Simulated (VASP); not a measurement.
# Mg16GeB8Br8N15 (a cell with a defect) in VASP: single point with PBEsol

Aim: the single point of Mg16GeB8Br8N15 (a cell with a defect) with PBEsol.

All numbers are computed with VASP 6.6.1; they aren't measurements. Logs are shortened: lines on timing, memory, paths and dates and some standing lists are left out, and cuts for length are marked.

### Step 1. The cell of the first run

The cell holds a defect, 48 atoms: a = 9.240 Å, b = 9.275 Å, c = 11.284 Å, α = 52.31°, β = 76.70°, γ = 75.09°.

### Step 2. Single point, PBEsol, collinear spin

Contents of INCAR:

```
SYSTEM = Mg16GeB8Br8N15
PREC = Accurate
ENCUT = 520
EDIFF = 1E-7
ISMEAR = 0
SIGMA = 0.01
LREAL = Auto
LASPH = .True.
NELM = 150
ALGO = Normal
ISIF = 2
LWAVE = .False.
LCHARG = .True.
ISPIN = 2
MAGMOM = 0 0 0 0 0.03 0 0 0 0 0 0 0 0 0 0 0 0 0 0 0 0 0.01 0 0 0 0 0 0.01 0.01 0 0.01 0.06 0 0 0 0 0.03 0 0 0 0 0.02 0.01 0.01 0 0 0 0.08
LORBIT = 11
NUPDOWN = 1.0
GGA = PS
LELF = .True.
LVHAR = .True.
NBANDS = 134
```

Contents of KPOINTS:

```
regular mesh
0
Gamma
  1 1 1
  0 0 0
```

Contents of POSCAR:

```
Mg16GeB8Br8N15
1.0
   -2.1658913119      6.6079744070      6.0851575037
    6.9805135834      0.0000000000      6.1075588169
    9.1464048953      6.6079744070      0.0224013132
Mg B Br N Ge
16 8 8 15 1
Direct
    0.0775865235      0.7223253562      0.0402039595
    0.0858837430      0.7547155528      0.5029330267
    0.5978445384      0.2528209136      0.0224627150
    0.6314494357      0.2562834140      0.4644420356
    0.2656119538      0.3847189592      0.3609981602
    0.2798389912      0.4054243981      0.8355870301
    0.7725050987      0.8951416733      0.3373394177
    0.7446232387      0.9345021591      0.8266128572
    0.4098924318      0.7608482551      0.4757882112
    0.3987482769      0.7524936298      0.9904929480
    0.9177279308      0.2717747774      0.4831677277
    0.9195947457      0.2648854062      0.9797165072
    0.2451655136      0.1021685975      0.1484982217
    0.1926307724      0.0270017295      0.6917842643
    0.7321843285      0.6226071166      0.1423970896
    0.7269442482      0.5960132969      0.6609592791
    0.1757898815      0.0702464564      0.4203101318
    0.1775640340      0.0636880549      0.9333516931
    0.6879116238      0.5750738938      0.4199600692
    0.6839711604      0.5840535859      0.9237294688
    0.3158322470      0.4262439364      0.0785094323
    0.3112019845      0.4388033669      0.5877541166
    0.8205139673      0.9465917698      0.0587796450
    0.8276162312      0.9331204109      0.5657985097
    0.4469045516      0.8174220455      0.1831810807
    0.4397377621      0.7666064203      0.7025882984
    0.9373330565      0.3258586649      0.1792485792
    0.9436688117      0.3153779271      0.6877239420
    0.0525951528      0.6884259928      0.3102882400
    0.0614408359      0.7095658449      0.8101176581
    0.5586446469      0.1657915369      0.3058368962
    0.5809618956      0.2292154390      0.8131152597
    0.2222089971      0.9612996621      0.3743171946
    0.2019284451      0.9319275859      0.9124811707
    0.7435781366      0.4725919303      0.3679947745
    0.7342851001      0.4645406674      0.8888619627
    0.1333682774      0.1722949544      0.4720828406
    0.1487192152      0.1887453624      0.9635603044
    0.6408114294      0.6839743037      0.4656415712
    0.6306692587      0.7022196001      0.9607821416
    0.2733010306      0.5319140919      0.1277542393
    0.2630893816      0.5706418481      0.6088967521
    0.7912508053      0.0525015501      0.1071761045
    0.7958674711      0.0537871600      0.5996494037
    0.3630199051      0.3213548797      0.0286911620
    0.8525880551      0.8362359856      0.0141783905
    0.8578876511      0.8156495145      0.5281124594
    0.3912025337      0.2191909781      0.6058421215
```

Potentials or basis: VASP PAW PBE potentials, release 64 (Mg, B, Br, N, Ge_d).

Launch:

```sh
$ cat potpaw_PBE.64/Mg/POTCAR potpaw_PBE.64/B/POTCAR potpaw_PBE.64/Br/POTCAR potpaw_PBE.64/N/POTCAR potpaw_PBE.64/Ge_d/POTCAR > POTCAR
$ mpirun -np 1 vasp_gam > vasp.out
```

OUTCAR:

```text
SYSTEM = Mg16GeB8Br8N15
   PREC = Accurate
   ENCUT = 520
   EDIFF = 1E-7
   ISMEAR = 0
   LREAL = Auto
   LASPH = .True.
   NELM = 150
   ISIF = 2
   ISPIN = 2
   LORBIT = 11
   NUPDOWN = 1.0
   GGA = PS

 ion  position               nearest neighbor table
   1  0.078  0.722  0.040-  34 2.03  46 2.07  41 2.10  30 2.71  23 2.79  29 2.83  21 2.91  10 2.94
                            14 3.26  15 3.30   5 3.49
   2  0.086  0.755  0.503-  42 2.00  47 2.04  33 2.09  29 2.69  24 2.75  17 2.77  22 2.86   9 2.95
                            30 3.19   7 3.34  13 3.54  16 3.60   6 3.61
   3  0.598  0.253  0.022-  45 2.10  43 2.11  36 2.12  32 2.54  31 2.73  20 2.82  21 2.85  23 2.90
                            12 2.92   7 3.42  16 3.47   6 3.49  13 3.52
   4  0.631  0.256  0.464-  35 2.04  44 2.06  48 2.38  31 2.65  24 2.75  11 2.75  19 2.85  15 3.25
                             8 3.49   5 3.50
   5  0.266  0.385  0.361-  41 2.09  37 2.11  48 2.59  29 2.80  17 2.87  21 2.90  31 3.13  14 3.20
                            11 3.36   1 3.49   4 3.50  10 3.60
   6  0.280  0.405  0.836-  42 2.05  45 2.08  38 2.12  22 2.57  13 2.88  32 2.88  30 2.91   3 3.49
                             9 3.50  12 3.55   2 3.61
   7  0.773  0.895  0.337-  43 2.05  47 2.08  39 2.09  31 2.65  19 2.79  23 2.82  29 2.88  16 2.95
                             2 3.34   3 3.42   9 3.55  12 3.58
   8  0.745  0.935  0.827-  44 2.06  46 2.11  40 2.12  32 2.69  24 2.87  20 2.89  15 2.91  30 3.17
                             4 3.49  11 3.50  10 3.57
   9  0.410  0.761  0.476-  42 2.06  39 2.07  33 2.10  26 2.67  22 2.76  19 2.88   2 2.95  25 2.96
                            13 3.43  16 3.45   6 3.50   7 3.55
  10  0.399  0.752  0.990-  34 2.06  40 2.07  41 2.11  25 2.73  21 2.81  18 2.87  20 2.89   1 2.94
                            26 3.11  14 3.38  15 3.45   8 3.57   5 3.60
  11  0.918  0.272  0.483-  37 1.98  35 2.05  44 2.08  28 2.64   4 2.75  19 2.85  17 2.87  27 3.11
                            14 3.22   5 3.36   8 3.50  15 3.63
  12  0.920  0.265  0.980-  38 2.06  36 2.07  43 2.08  27 2.68  18 2.79  23 2.85   3 2.92  28 2.99
                            13 3.43  16 3.49   6 3.55   7 3.58
  13  0.245  0.102  0.148-  33 2.02  38 2.06  45 2.06  25 2.67  21 2.82  17 2.83   6 2.88  18 2.88
[... 7 lines left out ...]
  17  0.176  0.070  0.420-  37 1.33  33 1.34   2 2.77  13 2.83  11 2.87   5 2.87  14 2.87
  18  0.178  0.064  0.933-  34 1.34  38 1.35  12 2.79  10 2.87  13 2.88
  19  0.688  0.575  0.420-  39 1.34  35 1.34   7 2.79  15 2.83  11 2.85   4 2.85   9 2.88
  20  0.684  0.584  0.924-  36 1.34  40 1.34   3 2.82  16 2.84  15 2.84  10 2.89   8 2.89
  21  0.316  0.426  0.079-  45 1.34  41 1.34  10 2.81  13 2.82   3 2.85   5 2.90   1 2.91
  22  0.311  0.439  0.588-  42 1.33  48 1.88   6 2.57   9 2.76   2 2.86
  23  0.821  0.947  0.059-  43 1.34  46 1.34   1 2.79   7 2.82  15 2.83  12 2.85   3 2.90
  24  0.828  0.933  0.566-  44 1.34  47 1.34   4 2.75   2 2.75   8 2.87
  25  0.447  0.817  0.183-  13 2.67  10 2.73  15 2.90   9 2.96
  26  0.440  0.767  0.703-   9 2.67  16 2.82  14 2.83  10 3.11
  27  0.937  0.326  0.179-  12 2.68  15 2.76  11 3.11  13 3.15
  28  0.944  0.315  0.688-  11 2.64  16 2.74  12 2.99  14 3.03
  29  0.053  0.688  0.310-   2 2.69   5 2.80   1 2.83   7 2.88
  30  0.061  0.710  0.810-   1 2.71  14 2.86   6 2.91   8 3.17   2 3.19
[... 295 lines left out ...]
 spin component 1

 k-point     1 :       0.0000    0.0000    0.0000
  band No.  band energies     occupation
      1     -20.1894      1.00000
      2     -20.1199      1.00000
      3     -20.0953      1.00000
      4     -20.0191      1.00000
      5     -19.9713      1.00000
      6     -12.9749      1.00000
[... 104 lines left out ...]
    111       7.1788      0.00000
    112       7.2800      0.00000
 Fermi energy:         2.8672174607

 spin component 2

 k-point     1 :       0.0000    0.0000    0.0000
  band No.  band energies     occupation
      1     -20.1077      1.00000
      2     -20.0503      1.00000
      3     -20.0250      1.00000
      4     -19.9944      1.00000
      5     -19.9557      1.00000
      6     -12.9586      1.00000
[... 104 lines left out ...]
    111       7.2376      0.00000
    112       7.3390      0.00000
 [bands above 112 left out]

------------------------ aborting loop because EDIFF is reached ----------------------------------------

  FORCE on cell =-STRESS in cart. coord.  units (eV):
  Direction    XX          YY          ZZ          XY          YZ          ZX
  --------------------------------------------------------------------------------------
  -------------------------------------------------------------------------------------
  Total       13.7307200      6.5714860     11.0764366     -1.2292574      1.1553997     -1.6798551
  in kB       29.8816703     14.3012878     24.1052493     -2.6751885      2.5144547     -3.6558079
  external PRESSURE =      22.7627358 kB  Pullay stress =       0.0000000 kB

 VOLUME and BASIS-vectors are now :
 -----------------------------------------------------------------------------
  energy-cutoff  :      520.00
  volume of cell :      736.21
      direct lattice vectors                 reciprocal lattice vectors
    -2.165891312  6.607974407  6.085157504    -0.054819742  0.075666153  0.062655140
     6.980513583  0.000000000  6.107558817     0.054417606 -0.075666153  0.101536011
     9.146404895  6.607974407  0.022401313     0.054819742  0.075666153 -0.062655140

 POSITION                                       TOTAL-FORCE (eV/Angst)
 -----------------------------------------------------------------------------------
      5.24188      0.77836      4.88467        -0.038583     -0.074385     -0.056574
      9.68232      3.89089      5.14335         0.182115     -0.219854     -0.020029
      0.67541      4.09897      5.18260         0.221842      0.109880      0.069364
      4.66931      7.24162      5.41814        -0.659069      0.164705      0.515696
      5.41208      4.14062      3.97407        -0.477310     -0.925026      0.123323
      9.86659      7.37071      4.19774         0.435185      0.133463     -0.164425
[... 40 lines left out ...]
      8.66589      9.15865     10.21384         0.022876      0.020474      0.057574
      6.22404      6.58845      3.73282        -0.136328      0.511997     -0.533535
 -----------------------------------------------------------------------------------
    total drift:                                0.009070     -0.008388     -0.002329

  FREE ENERGIE OF THE ION-ELECTRON SYSTEM (eV)
  ---------------------------------------------------
  free  energy   TOTEN  =      -279.5107497256 eV

  energy  without entropy=     -279.5107497256  energy(sigma->0) =     -279.51074973

 total charge

# of ion       s       p       d       tot
------------------------------------------
    1        0.158   0.162   0.058   0.377
    2        0.164   0.166   0.059   0.389
    3        0.157   0.160   0.056   0.372
    4        0.194   0.180   0.053   0.427
    5        0.165   0.138   0.042   0.345
    6        0.153   0.152   0.053   0.358
[... 40 lines left out ...]
   47        1.232   2.624   0.000   3.856
   48        1.189   1.443  10.011  12.643
--------------------------------------------------
tot         41.604  80.850  10.972 133.425

 magnetization (x)

# of ion       s       p       d       tot
------------------------------------------
    1       -0.000   0.000   0.000   0.000
    2        0.001   0.002   0.000   0.003
    3        0.000   0.002   0.001   0.003
    4       -0.001   0.002   0.002   0.003
    5        0.020   0.019   0.003   0.042
    6        0.000   0.001   0.000   0.001
[... 40 lines left out ...]
   47        0.000   0.003   0.000   0.003
   48        0.012   0.244   0.005   0.262
--------------------------------------------------
tot          0.045   0.481   0.016   0.542
```

Run time: 8.1 min. Hardware: 1 thread of Intel Xeon Platinum 8488C (Sapphire Rapids), shared host; peak memory 1.2 GiB.

What came out:

```yaml
Free_energy: -279.5107 eV
Pressure: 2.3 GPa
Largest_force: 1.873 eV/Å
Net_moment: 1.00 μB per cell
Site_moments: Mg +0.00, +0.04, -0.00 (each value once); B +0.01, -0.00, +0.00, +0.02 (each value once); Br +0.00, +0.01, +0.06 (each value once); N +0.01, +0.00, +0.04, -0.00, +0.03 (each value once); Ge +0.26 μB
Valence_electrons_inside_the_program's_atomic_spheres: Mg 0.38, 0.39, 0.37, 0.43, 0.34, 0.36, 0.35, 0.40 (each value once); B 2.24, 2.20, 2.22, 2.23, 2.04 (each value once); Br 4.90, 4.89, 4.91 (each value once); N 3.87, 3.88, 3.86, 3.85 (each value once); Ge 12.64
```

Forces in eV/Å, atoms in the order of the input:
```
Mg  -0.039 -0.074 -0.057
Mg   0.182 -0.220 -0.020
Mg   0.222  0.110  0.069
Mg  -0.659  0.165  0.516
Mg  -0.477 -0.925  0.123
Mg   0.435  0.133 -0.164
Mg   0.025  0.030 -0.007
Mg  -0.150  0.326 -0.056
Mg   0.002  0.024  0.308
Mg  -0.032  0.100 -0.102
Mg   0.081 -0.145 -0.022
Mg   0.068  0.015  0.028
Mg   0.007 -0.084  0.007
Mg   0.053  0.129 -0.748
Mg  -0.073 -0.005  0.068
Mg   0.052  0.029  0.127
B   -0.607  0.128 -0.064
B    0.181  0.029 -0.069
B    0.014 -0.002  0.109
B   -0.015  0.012 -0.002
B   -0.115  0.015 -0.028
B    1.674 -0.463  0.702
B   -0.104  0.050 -0.059
B   -0.254 -0.017 -0.148
Br  -0.019  0.005 -0.057
Br   0.056 -0.084  0.029
Br   0.028  0.045 -0.003
Br  -0.120  0.054  0.011
Br  -0.158  0.256 -0.013
Br  -0.043 -0.014  0.036
Br   0.300  0.041  0.020
Br  -0.535 -0.618 -0.223
N    0.265  0.034 -0.098
N   -0.197 -0.042  0.245
N    0.050 -0.032 -0.226
N   -0.129 -0.084 -0.105
N    0.577  0.544  0.662
N   -0.138 -0.025  0.110
N    0.067 -0.010 -0.099
N    0.121 -0.109  0.036
N    0.243  0.217 -0.031
N   -1.117  0.255 -0.400
N    0.096 -0.123 -0.028
N    0.377 -0.175 -0.002
N   -0.102  0.008  0.055
N    0.021 -0.033  0.042
N    0.023  0.020  0.058
Ge  -0.136  0.512 -0.534
```

Stress tensor (GPa, compression positive):
```
 2.99 -0.27 -0.37
-0.27  1.43  0.25
-0.37  0.25  2.41
```

Caveat: the k points lie up to 0.73 Å⁻¹ apart; the PAW data sets were made with another functional, which shifts forces and pressure a little; the total moment is fixed, so each spin has its own Fermi level and the state may be an excited one.
